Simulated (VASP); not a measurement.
TePd, 4 atoms in the cell. It takes space group P6_3/mmc (No. 194, hexagonal). Conventional cell: a = 4.159 Å, b = 4.159 Å, c = 5.648 Å, α = 90.00°, β = 90.00°, γ = 120.00°. Around Te (site symmetry -6m2) lie 6 Pd at 2.79 Å. Around Pd (site symmetry -3m) lie 6 Te at 2.79 Å and 2 Pd at 2.82 Å. 

- Program: VASP 6.6.1
- Task: relaxation of cell and atoms
- Functional: PBE
- Dispersion: D3(BJ)
- Potentials or basis: VASP PAW PBE potentials, release 64 (Te, Pd)
- Cutoff: 600 eV
- k mesh: 12 × 12 × 7
- Occupations: methfessel-paxton, width 0.1 eV
- Spin: no spin polarisation
- Further INCAR settings: ALGO = Normal; EDIFF = 1e-07; IBRION = 2; EDIFFG = -0.005; NSW = 90; ISIF = 3

Potentials or basis: VASP PAW PBE potentials, release 64 (Te, Pd).

Command:

```bash
$ cat potpaw_PBE.64/Te/POTCAR potpaw_PBE.64/Pd/POTCAR > POTCAR
$ mpirun -np 1 vasp_std > vasp.out
```

Hardware: 1 thread of Intel(R) Xeon(R) Platinum 8488C (Sapphire Rapids) (shared host).

**Question.** How long does it take, and how much memory?

**Answer.** It took 3.9 min on 1 thread of Intel(R) Xeon(R) Platinum 8488C (Sapphire Rapids), with other jobs on the host, peak memory 0.35 GiB. Counts: scf iterations 30, k points 76, ion steps 3.
